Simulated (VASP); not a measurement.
# La3In: cell size and functional

Aim: relax La3In at several levels of theory and compare the cells. The starting structure is a measured crystal structure from the Crystallography Open Database. The first relaxation on each setting starts from this cell expanded by 3 % in volume.

Method: Kohn-Sham DFT with plane waves and PAW; PBEsol, LDA, PBE, PBEsol + D3(BJ), r2SCAN, r2SCAN + rVV10, rev-vdW-DF2 and PBEsol + D4, in VASP 6.6.1.

**1. The starting structure**

The structure is cubic, space group Pm-3m (No. 221). The conventional cell has a = 5.085 Å, b = 5.085 Å, c = 5.085 Å, α = 90.00°, β = 90.00°, γ = 90.00°. Nearest to La lie 8 La at 3.60 Å and 4 In at 3.60 Å. In has 12 La at 3.60 Å nearest. Farther neighbours are not listed.

Structure file:

```cif
data_structure
_symmetry_space_group_name_H-M 'P 1'
_symmetry_Int_Tables_number 1
_cell_length_a 5.0854
_cell_length_b 5.0854
_cell_length_c 5.0854
_cell_angle_alpha 90.000
_cell_angle_beta 90.000
_cell_angle_gamma 90.000
_cell_volume 131.52
loop_
_atom_site_label
_atom_site_type_symbol
_atom_site_fract_x
_atom_site_fract_y
_atom_site_fract_z
_atom_site_occupancy
La1 La 0.50000 0.50000 0.00000 1
La2 La 0.50000 0.00000 0.50000 1
La3 La 0.00000 0.50000 0.50000 1
In4 In 0.00000 0.00000 0.00000 1
```

**2. Relaxation with PBEsol**

PBEsol restores the gradient expansion of exchange and is tuned for the cells of solids. This run starts from the cell of an earlier relaxation, which isn't shown; the restart sets up the plane waves anew.

File INCAR:

```
SYSTEM = La3In
PREC = Accurate
ENCUT = 450
EDIFF = 1E-06
NELM = 100
ISMEAR = 1
SIGMA = 0.15
LREAL = .FALSE.
ALGO = Normal
GGA = PS
NBANDS = 29
LASPH = .TRUE.
LORBIT = 11
LWAVE = .FALSE.
LCHARG = .FALSE.
KPAR = 8
IBRION = 2
NSW = 50
ISIF = 3
EDIFFG = -0.006
```

File POSCAR:

```
La3In
1.0
    4.9659390726      0.0000000000      0.0000000000
    0.0000000000      4.9659390726      0.0000000000
    0.0000000000      0.0000000000      4.9659390726
La In
3 1
Direct
    0.5000000000      0.5000000000      0.0000000000
    0.5000000000      0.0000000000      0.5000000000
    0.0000000000      0.5000000000      0.5000000000
    0.0000000000      0.0000000000      0.0000000000
```

File KPOINTS:

```
Automatic mesh
0
Gamma
8 8 8
0 0 0
```

Potentials, in the order of the species: La and In_d (PBE family, release 64).

The run is started by

```sh
$ mpirun -np 8 vasp_std
```

The program printed:

```text
[banner, memory and clock lines left out]
running    8 mpi-ranks, on    1 nodes
 distrk:  each k-point on    1 cores,    8 groups
 distr:  one band on    1 cores,    1 groups

 POSCAR found type information on POSCAR LaIn
 POSCAR found :  2 types and       4 ions
|                                                                             |
|           W    W    AA    RRRRR   N    N  II  N    N   GGGG   !!!           |
|           W    W   A  A   R    R  NN   N  II  NN   N  G    G  !!!           |
|           W    W  A    A  R    R  N N  N  II  N N  N  G       !!!           |
|           W WW W  AAAAAA  RRRRR   N  N N  II  N  N N  G  GGG   !            |
|           WW  WW  A    A  R   R   N   NN  II  N   NN  G    G                |
|           W    W  A    A  R    R  N    N  II  N    N   GGGG   !!!           |
|                                                                             |
|     For optimal performance we recommend to set                             |
|       NCORE = 2 up to number-of-cores-per-socket                            |
|     NCORE specifies how many cores store one orbital (NPAR=cpu/NCORE).      |
|     This setting can greatly improve the performance of VASP for DFT.       |
|     The default, NCORE=1 might be grossly inefficient on modern             |
|     multi-core architectures or massively parallel machines. Do your        |
|     Unfortunately you need to use the default for GW and RPA                |
|     calculations (for HF NCORE is supported but not extensively tested      |
|     yet).                                                                   |
|                                                                             |

|                                                                             |
|               ----> ADVICE to this user running VASP <----                  |
|                                                                             |
|     You enforced a specific xc type in the INCAR file but a different       |
|     [... a line on the potential file left out ...]
|     I HOPE YOU KNOW WHAT YOU ARE DOING!                                     |
|                                                                             |

 LDA part: xc-table for (Slater+PW92), standard interpolation
 POSCAR, INCAR and KPOINTS ok, starting setup
 FFT: planning ... GRIDC
 FFT: planning ... GRID_SOFT
 FFT: planning ... GRID
 WAVECAR not read
 entering main loop
       N       E                     dE             d eps       ncg     rms          rms(c)
DAV:   1     0.552508905083E+03    0.55251E+03   -0.15283E+04  2038   0.205E+03
DAV:   2     0.931715391781E+02   -0.45934E+03   -0.44941E+03  3166   0.456E+02
DAV:   3    -0.659599547218E+01   -0.99768E+02   -0.97935E+02  2984   0.280E+02
DAV:   4    -0.186003998723E+02   -0.12004E+02   -0.11569E+02  3860   0.894E+01
DAV:   5    -0.203653641860E+02   -0.17650E+01   -0.17041E+01  4004   0.314E+01    0.635E+00
DAV:   6    -0.203169681158E+02    0.48396E-01   -0.40668E+00  3484   0.161E+01    0.278E+00
DAV:   7    -0.203213962823E+02   -0.44282E-02   -0.63718E-01  3908   0.665E+00    0.114E+00
DAV:   8    -0.203182268000E+02    0.31695E-02   -0.92894E-02  4036   0.223E+00    0.272E-01
DAV:   9    -0.203195716821E+02   -0.13449E-02   -0.16983E-02  3964   0.980E-01    0.129E-01
DAV:  10    -0.203202017954E+02   -0.63011E-03   -0.47330E-03  4036   0.431E-01    0.624E-02
DAV:  11    -0.203204468464E+02   -0.24505E-03   -0.17356E-03  3996   0.244E-01    0.231E-02
DAV:  12    -0.203204865074E+02   -0.39661E-04   -0.36507E-04  3732   0.109E-01    0.190E-02
DAV:  13    -0.203205146731E+02   -0.28166E-04   -0.29334E-04  3404   0.105E-01    0.134E-02
DAV:  14    -0.203205166587E+02   -0.19856E-05   -0.41177E-05  3204   0.448E-02    0.161E-03
DAV:  15    -0.203205173473E+02   -0.68863E-06   -0.74316E-06  2972   0.183E-02
   1 F= -.20320517E+02 E0= -.20318347E+02  d E =-.203205E+02
 curvature:   0.00 expect dE= 0.000E+00 dE for cont linesearch  0.000E+00
 trial: gam= 0.00000 g(F)=  0.000E+00 g(S)=  0.345E-05 ort = 0.000E+00 (trialstep = 0.100E+01)
 search vector abs. value=  0.345E-05
 reached required accuracy - stopping structural energy minimisation
```

The job ended after 18 s (8 MPI ranks of Intel Xeon Platinum 8488C (Sapphire Rapids), shared host; peak memory 2.2 GiB).

Lines that name or quote the potential files are left out of all logs, and their timing lines are given in words.

From OUTCAR (step 2):

```text
ion  position               nearest neighbor table
   1  0.500  0.500  0.000-   2 3.51   3 3.51   4 3.51   2 3.51   3 3.51   2 3.51   4 3.51   2 3.51
                             3 3.51   4 3.51   3 3.51   4 3.51
   2  0.500  0.000  0.500-   1 3.51   3 3.51   4 3.51   1 3.51   4 3.51   1 3.51   3 3.51   1 3.51
                             3 3.51   4 3.51   4 3.51   3 3.51
   3  0.000  0.500  0.500-   1 3.51   2 3.51   4 3.51   1 3.51   4 3.51   2 3.51   4 3.51   4 3.51
                             1 3.51   2 3.51   1 3.51   2 3.51
   4  0.000  0.000  0.000-   1 3.51   2 3.51   3 3.51   2 3.51   3 3.51   1 3.51   3 3.51   3 3.51
                             1 3.51   2 3.51   2 3.51   1 3.51

  LATTYP: Found a simple cubic cell.
 ALAT       =     4.9659390726

 Subroutine GETGRP returns: Found 48 space group operations
 (whereof 48 operations were pure point group operations)

The static configuration has the point symmetry O_h .

 Found     35 irreducible k-points:

   k-points           NKPTS =     35   k-points in BZ     NKDIM =     35   number of bands    NBANDS=     29

   dimension x,y,z NGX =    36 NGY =   36 NGZ =   36
   dimension x,y,z NGXF=    72 NGYF=   72 NGZF=   72

   ENCUT  =  450.0 eV  33.07 Ry    5.75 a.u.   8.59  8.59  8.59*2*pi/ulx,y,z

   NELECT =      46.0000    total number of electrons

 k-points in reciprocal lattice and weights: Automatic mesh
   0.00000000  0.00000000  0.00000000       0.002
   0.12500000  0.00000000  0.00000000       0.012
   0.25000000  0.00000000  0.00000000       0.012
   0.37500000  0.00000000  0.00000000       0.012
   0.50000000  0.00000000  0.00000000       0.006
   0.12500000  0.12500000  0.00000000       0.023
   0.25000000  0.12500000  0.00000000       0.047
   0.37500000  0.12500000  0.00000000       0.047
   0.50000000  0.12500000  0.00000000       0.023
[...]
0.50000000  0.50000000  0.37500000       0.012
   0.50000000  0.50000000  0.50000000       0.002

 average (electrostatic) potential at core
       1 -95.1891       2 -95.1891       3 -95.1891       4 -91.6068

 E-fermi :   8.7014

 k-point     1 :       0.0000    0.0000    0.0000
  band No.  band energies     occupation
    ...
     20       7.7047      2.00000
     21       7.7047      2.00000
     22       7.7296      2.00000
     23       7.7296      2.00000
     24       7.7296      2.00000
     25       9.5776     -0.00000
     26       9.5776     -0.00000
     27       9.5776     -0.00000
     28      10.2755     -0.00000
     29      10.7341     -0.00000

 k-point     2 :       0.1250    0.0000    0.0000
  band No.  band energies     occupation
    ...
     20       7.5658      2.00000
     21       7.7672      2.00000
     22       7.7928      2.00000
     23       7.7928      2.00000
     24       7.8670      2.00000
     25       9.4665     -0.00000
     26       9.5122     -0.00000
     27       9.5122     -0.00000
     28      10.2148     -0.00000
     29      10.6759     -0.00000

 k-point     3 :       0.2500    0.0000    0.0000
  band No.  band energies     occupation
    ...
     20       7.0850      2.00000
     21       7.8669      2.00000
     22       7.9017      2.00000
     23       7.9017      2.00000
     24       8.3230      2.00210
     25       9.4714     -0.00000
     26       9.4913     -0.00000
     27       9.4913     -0.00000
     28      10.0521     -0.00000
     29      10.4763     -0.00000

  Total        0.0097601      0.0097601      0.0097601     -0.0000000     -0.0000000      0.0000000
  in kB        0.1276915      0.1276915      0.1276915     -0.0000000     -0.0000000      0.0000000
  external PRESSURE =       0.1276915 kB  Pullay stress =       0.0000000 kB

  energy-cutoff  :      450.00
  volume of cell :      122.46
      direct lattice vectors                 reciprocal lattice vectors
     4.965939073  0.000000000  0.000000000     0.201371782  0.000000000  0.000000000
     0.000000000  4.965939073  0.000000000     0.000000000  0.201371782  0.000000000
     0.000000000  0.000000000  4.965939073     0.000000000  0.000000000  0.201371782

 POSITION                                       TOTAL-FORCE (eV/Angst)
 -----------------------------------------------------------------------------------
      2.48297      2.48297      0.00000         0.000000      0.000000      0.000000
      2.48297      0.00000      2.48297         0.000000      0.000000      0.000000
      0.00000      2.48297      2.48297         0.000000      0.000000      0.000000
      0.00000      0.00000      0.00000         0.000000      0.000000      0.000000
 -----------------------------------------------------------------------------------
    total drift:                                0.000000      0.000000      0.000000

  FREE ENERGIE OF THE ION-ELECTRON SYSTEM (eV)
  ---------------------------------------------------
  free  energy   TOTEN  =       -20.3205173473 eV

  energy  without entropy=      -20.3140066010  energy(sigma->0) =      -20.31834710

 reached required accuracy - stopping structural energy minimisation

 total charge
# of ion       s       p       d       f       tot
--------------------------------------------------
    1        2.081   5.539   0.960   0.101   8.681
    2        2.081   5.539   0.960   0.101   8.681
    3        2.081   5.539   0.960   0.101   8.681
    4        0.900   0.759   9.818   0.000  11.477
--------------------------------------------------
tot          7.143  17.376  12.698   0.304  37.521

[... 3 further parts left out ...]
```

The PAW data sets were made with PBE, which is usual practice but a small mismatch for other functionals. The run keeps the 48 symmetry operations of its start, so it cannot find a distortion of lower symmetry.

With PBEsol the relaxed cell holds 30.616 Å³ an atom, -6.88 % against the measured cell, with a = 4.966 Å.

**3. Relaxation with LDA**

LDA, the lowest rung, knows the local density alone. This run starts from the cell of an earlier relaxation, which isn't shown; the restart sets up the plane waves anew.

Changes to INCAR since step 2:

```diff
@@ -9,3 +9,3 @@
 ALGO = Normal
-GGA = PS
+GGA = CA
 NBANDS = 29
```

File POSCAR:

```
La3In
1.0
    4.9027161390      0.0000000000      0.0000000000
    0.0000000000      4.9027161390      0.0000000000
    0.0000000000      0.0000000000      4.9027161390
La In
3 1
Direct
    0.5000000000      0.5000000000      0.0000000000
    0.5000000000      0.0000000000      0.5000000000
    0.0000000000      0.5000000000      0.5000000000
    0.0000000000      0.0000000000      0.0000000000
```

KPOINTS is that of step 2.

Potentials, in the order of the species: La and In_d (LDA family, release 64).

The run is started by

```sh
$ mpirun -np 8 vasp_std
```

The program printed:

```text
[banner, memory and clock lines left out]
running    8 mpi-ranks, on    1 nodes
[...]
[... a notice as in an earlier step ...]

 LDA part: xc-table for (Slater(with rela. corr.)+CA(PZ))
 , standard interpolation
 POSCAR, INCAR and KPOINTS ok, starting setup
[...]
entering main loop
       N       E                     dE             d eps       ncg     rms          rms(c)
DAV:   1     0.550615239178E+03    0.55062E+03   -0.15161E+04  2046   0.210E+03
DAV:   2     0.975334186278E+02   -0.45308E+03   -0.44222E+03  3078   0.456E+02
DAV:   3    -0.627193668086E+01   -0.10381E+03   -0.10204E+03  2998   0.275E+02
DAV:   4    -0.195154906906E+02   -0.13244E+02   -0.12651E+02  3860   0.938E+01
[...]
DAV:  13    -0.213134905148E+02   -0.49330E-05   -0.43793E-05  2892   0.425E-02    0.154E-02
DAV:  14    -0.213134899074E+02    0.60741E-06   -0.11075E-05  2940   0.294E-02    0.351E-03
DAV:  15    -0.213134899491E+02   -0.41730E-07   -0.19901E-06  2148   0.151E-02
   1 F= -.21313490E+02 E0= -.21312097E+02  d E =-.213135E+02
[...]
N       E                     dE             d eps       ncg     rms          rms(c)
DAV:   1    -0.213137628858E+02   -0.27298E-03   -0.82902E-03  2412   0.924E-01    0.894E-02
DAV:   2    -0.213135468379E+02    0.21605E-03   -0.85650E-04  3124   0.433E-01    0.402E-02
DAV:   3    -0.213134937580E+02    0.53080E-04   -0.41924E-04  2895   0.197E-01    0.167E-02
DAV:   4    -0.213134926312E+02    0.11268E-05   -0.31778E-05  3476   0.607E-02    0.811E-03
DAV:   5    -0.213134920671E+02    0.56412E-06   -0.40257E-06  2316   0.186E-02
   2 F= -.21313492E+02 E0= -.21312085E+02  d E =-.211799E-05
 trial-energy change:   -0.000002  1 .order   -0.000002   -0.000023    0.000019
 step:   0.5444(harm=  0.5444)  dis= 0.00000  next Energy=   -21.313496 (dE=-0.613E-05)
 reached required accuracy - stopping structural energy minimisation
```

Elapsed: 21 s, on 8 MPI ranks; peak memory 2.2 GiB.

OUTCAR, selected parts (step 3):

```text
  Total       -0.0208777     -0.0208777     -0.0208777     -0.0000000      0.0000000     -0.0000000
  in kB       -0.2835904     -0.2835904     -0.2835904     -0.0000000      0.0000000     -0.0000000
  external PRESSURE =      -0.2835904 kB  Pullay stress =       0.0000000 kB

 POSITION                                       TOTAL-FORCE (eV/Angst)
 -----------------------------------------------------------------------------------
      2.45210      2.45210     -0.00000         0.000000      0.000000     -0.000000
      2.45210      0.00000      2.45210         0.000000      0.000000     -0.000000
     -0.00000      2.45210      2.45210        -0.000000      0.000000      0.000000
      0.00000      0.00000      0.00000         0.000000      0.000000     -0.000000
 -----------------------------------------------------------------------------------
    total drift:                                0.000000      0.000000      0.000000

  FREE ENERGIE OF THE ION-ELECTRON SYSTEM (eV)
  ---------------------------------------------------
  free  energy   TOTEN  =       -21.3134920671 eV

  energy  without entropy=      -21.3092723474  energy(sigma->0) =      -21.31208549

[... 2 parts as in an earlier step ...]

[... 2 further parts left out ...]
[key lines of the parts left out:]
E-fermi :   9.0332
```

With LDA the relaxed cell holds 29.488 Å³ an atom, -10.31 % against the measured cell, with a = 4.904 Å. That is -3.68 % from PBEsol.

**4. Relaxation with PBE**

PBE, the usual starting point, adds the gradient of the density. This run starts from the cell of an earlier relaxation, which isn't shown; the restart sets up the plane waves anew.

Changes to INCAR since step 3:

```diff
@@ -9,3 +9,3 @@
 ALGO = Normal
-GGA = CA
+GGA = PE
 NBANDS = 29
```

File POSCAR:

```
La3In
1.0
    5.0767858964      0.0000000000      0.0000000000
    0.0000000000      5.0767858964      0.0000000000
    0.0000000000      0.0000000000      5.0767858964
La In
3 1
Direct
    0.5000000000      0.5000000000      0.0000000000
    0.5000000000      0.0000000000      0.5000000000
    0.0000000000      0.5000000000      0.5000000000
    0.0000000000      0.0000000000      0.0000000000
```

KPOINTS is that of step 3.

The projector-augmented-wave data sets are La and In_d (PBE family, release 64).

The run is started by

```sh
$ mpirun -np 8 vasp_std
```

The program printed:

```text
[banner, memory and clock lines left out]
running    8 mpi-ranks, on    1 nodes
[...]
[... a notice as in an earlier step ...]

 LDA part: xc-table for (Slater+PW92), standard interpolation
 POSCAR, INCAR and KPOINTS ok, starting setup
[...]
entering main loop
       N       E                     dE             d eps       ncg     rms          rms(c)
DAV:   1     0.562660109072E+03    0.56266E+03   -0.15283E+04  2038   0.202E+03
DAV:   2     0.104579022554E+03   -0.45808E+03   -0.44778E+03  3126   0.450E+02
DAV:   3    -0.290341718491E+01   -0.10748E+03   -0.10564E+03  2992   0.277E+02
DAV:   4    -0.164247086608E+02   -0.13521E+02   -0.13058E+02  3804   0.935E+01
[...]
DAV:  12    -0.184278178926E+02   -0.72740E-05   -0.63759E-05  3284   0.519E-02    0.297E-03
DAV:  13    -0.184278193211E+02   -0.14285E-05   -0.13446E-05  2844   0.252E-02    0.207E-03
DAV:  14    -0.184278199967E+02   -0.67559E-06   -0.28611E-06  2340   0.140E-02
   1 F= -.18427820E+02 E0= -.18424357E+02  d E =-.184278E+02
[...]
reached required accuracy - stopping structural energy minimisation
```

Run time: 17 s. Hardware: 8 MPI ranks; peak memory 2.4 GiB.

From OUTCAR (step 4):

```text
  Total        0.0048281      0.0048281      0.0048281     -0.0000000     -0.0000000      0.0000000
  in kB        0.0591182      0.0591182      0.0591182     -0.0000000     -0.0000000      0.0000000
  external PRESSURE =       0.0591182 kB  Pullay stress =       0.0000000 kB

 POSITION                                       TOTAL-FORCE (eV/Angst)
 -----------------------------------------------------------------------------------
      2.53839      2.53839      0.00000         0.000000      0.000000      0.000000
      2.53839      0.00000      2.53839         0.000000      0.000000      0.000000
      0.00000      2.53839      2.53839         0.000000      0.000000      0.000000
      0.00000      0.00000      0.00000         0.000000      0.000000      0.000000
 -----------------------------------------------------------------------------------
    total drift:                                0.000000      0.000000      0.000000

  FREE ENERGIE OF THE ION-ELECTRON SYSTEM (eV)
  ---------------------------------------------------
  free  energy   TOTEN  =       -18.4278199967 eV

  energy  without entropy=      -18.4174319669  energy(sigma->0) =      -18.42435732

[... 2 parts as in an earlier step ...]

[... 2 further parts left out ...]
[key lines of the parts left out:]
E-fermi :   8.1716
```

With PBE the relaxed cell holds 32.712 Å³ an atom, -0.51 % against the measured cell, with a = 5.077 Å. That is +6.85 % from PBEsol.

[end of part 1 of 2]

[Lines on the potential files, build, host, timing and source positions are cut from VASP's logs without a mark.]

[Logs are printed without paths, hosts, clocks, repeated set-up lines and the standing remarks that a program may print on its own settings, such as how far it seeks lower states.]

[Hosts, paths, dates, database ids (printed as entryN), source tags and the programs' standing remarks are cut or masked in the printed files.]
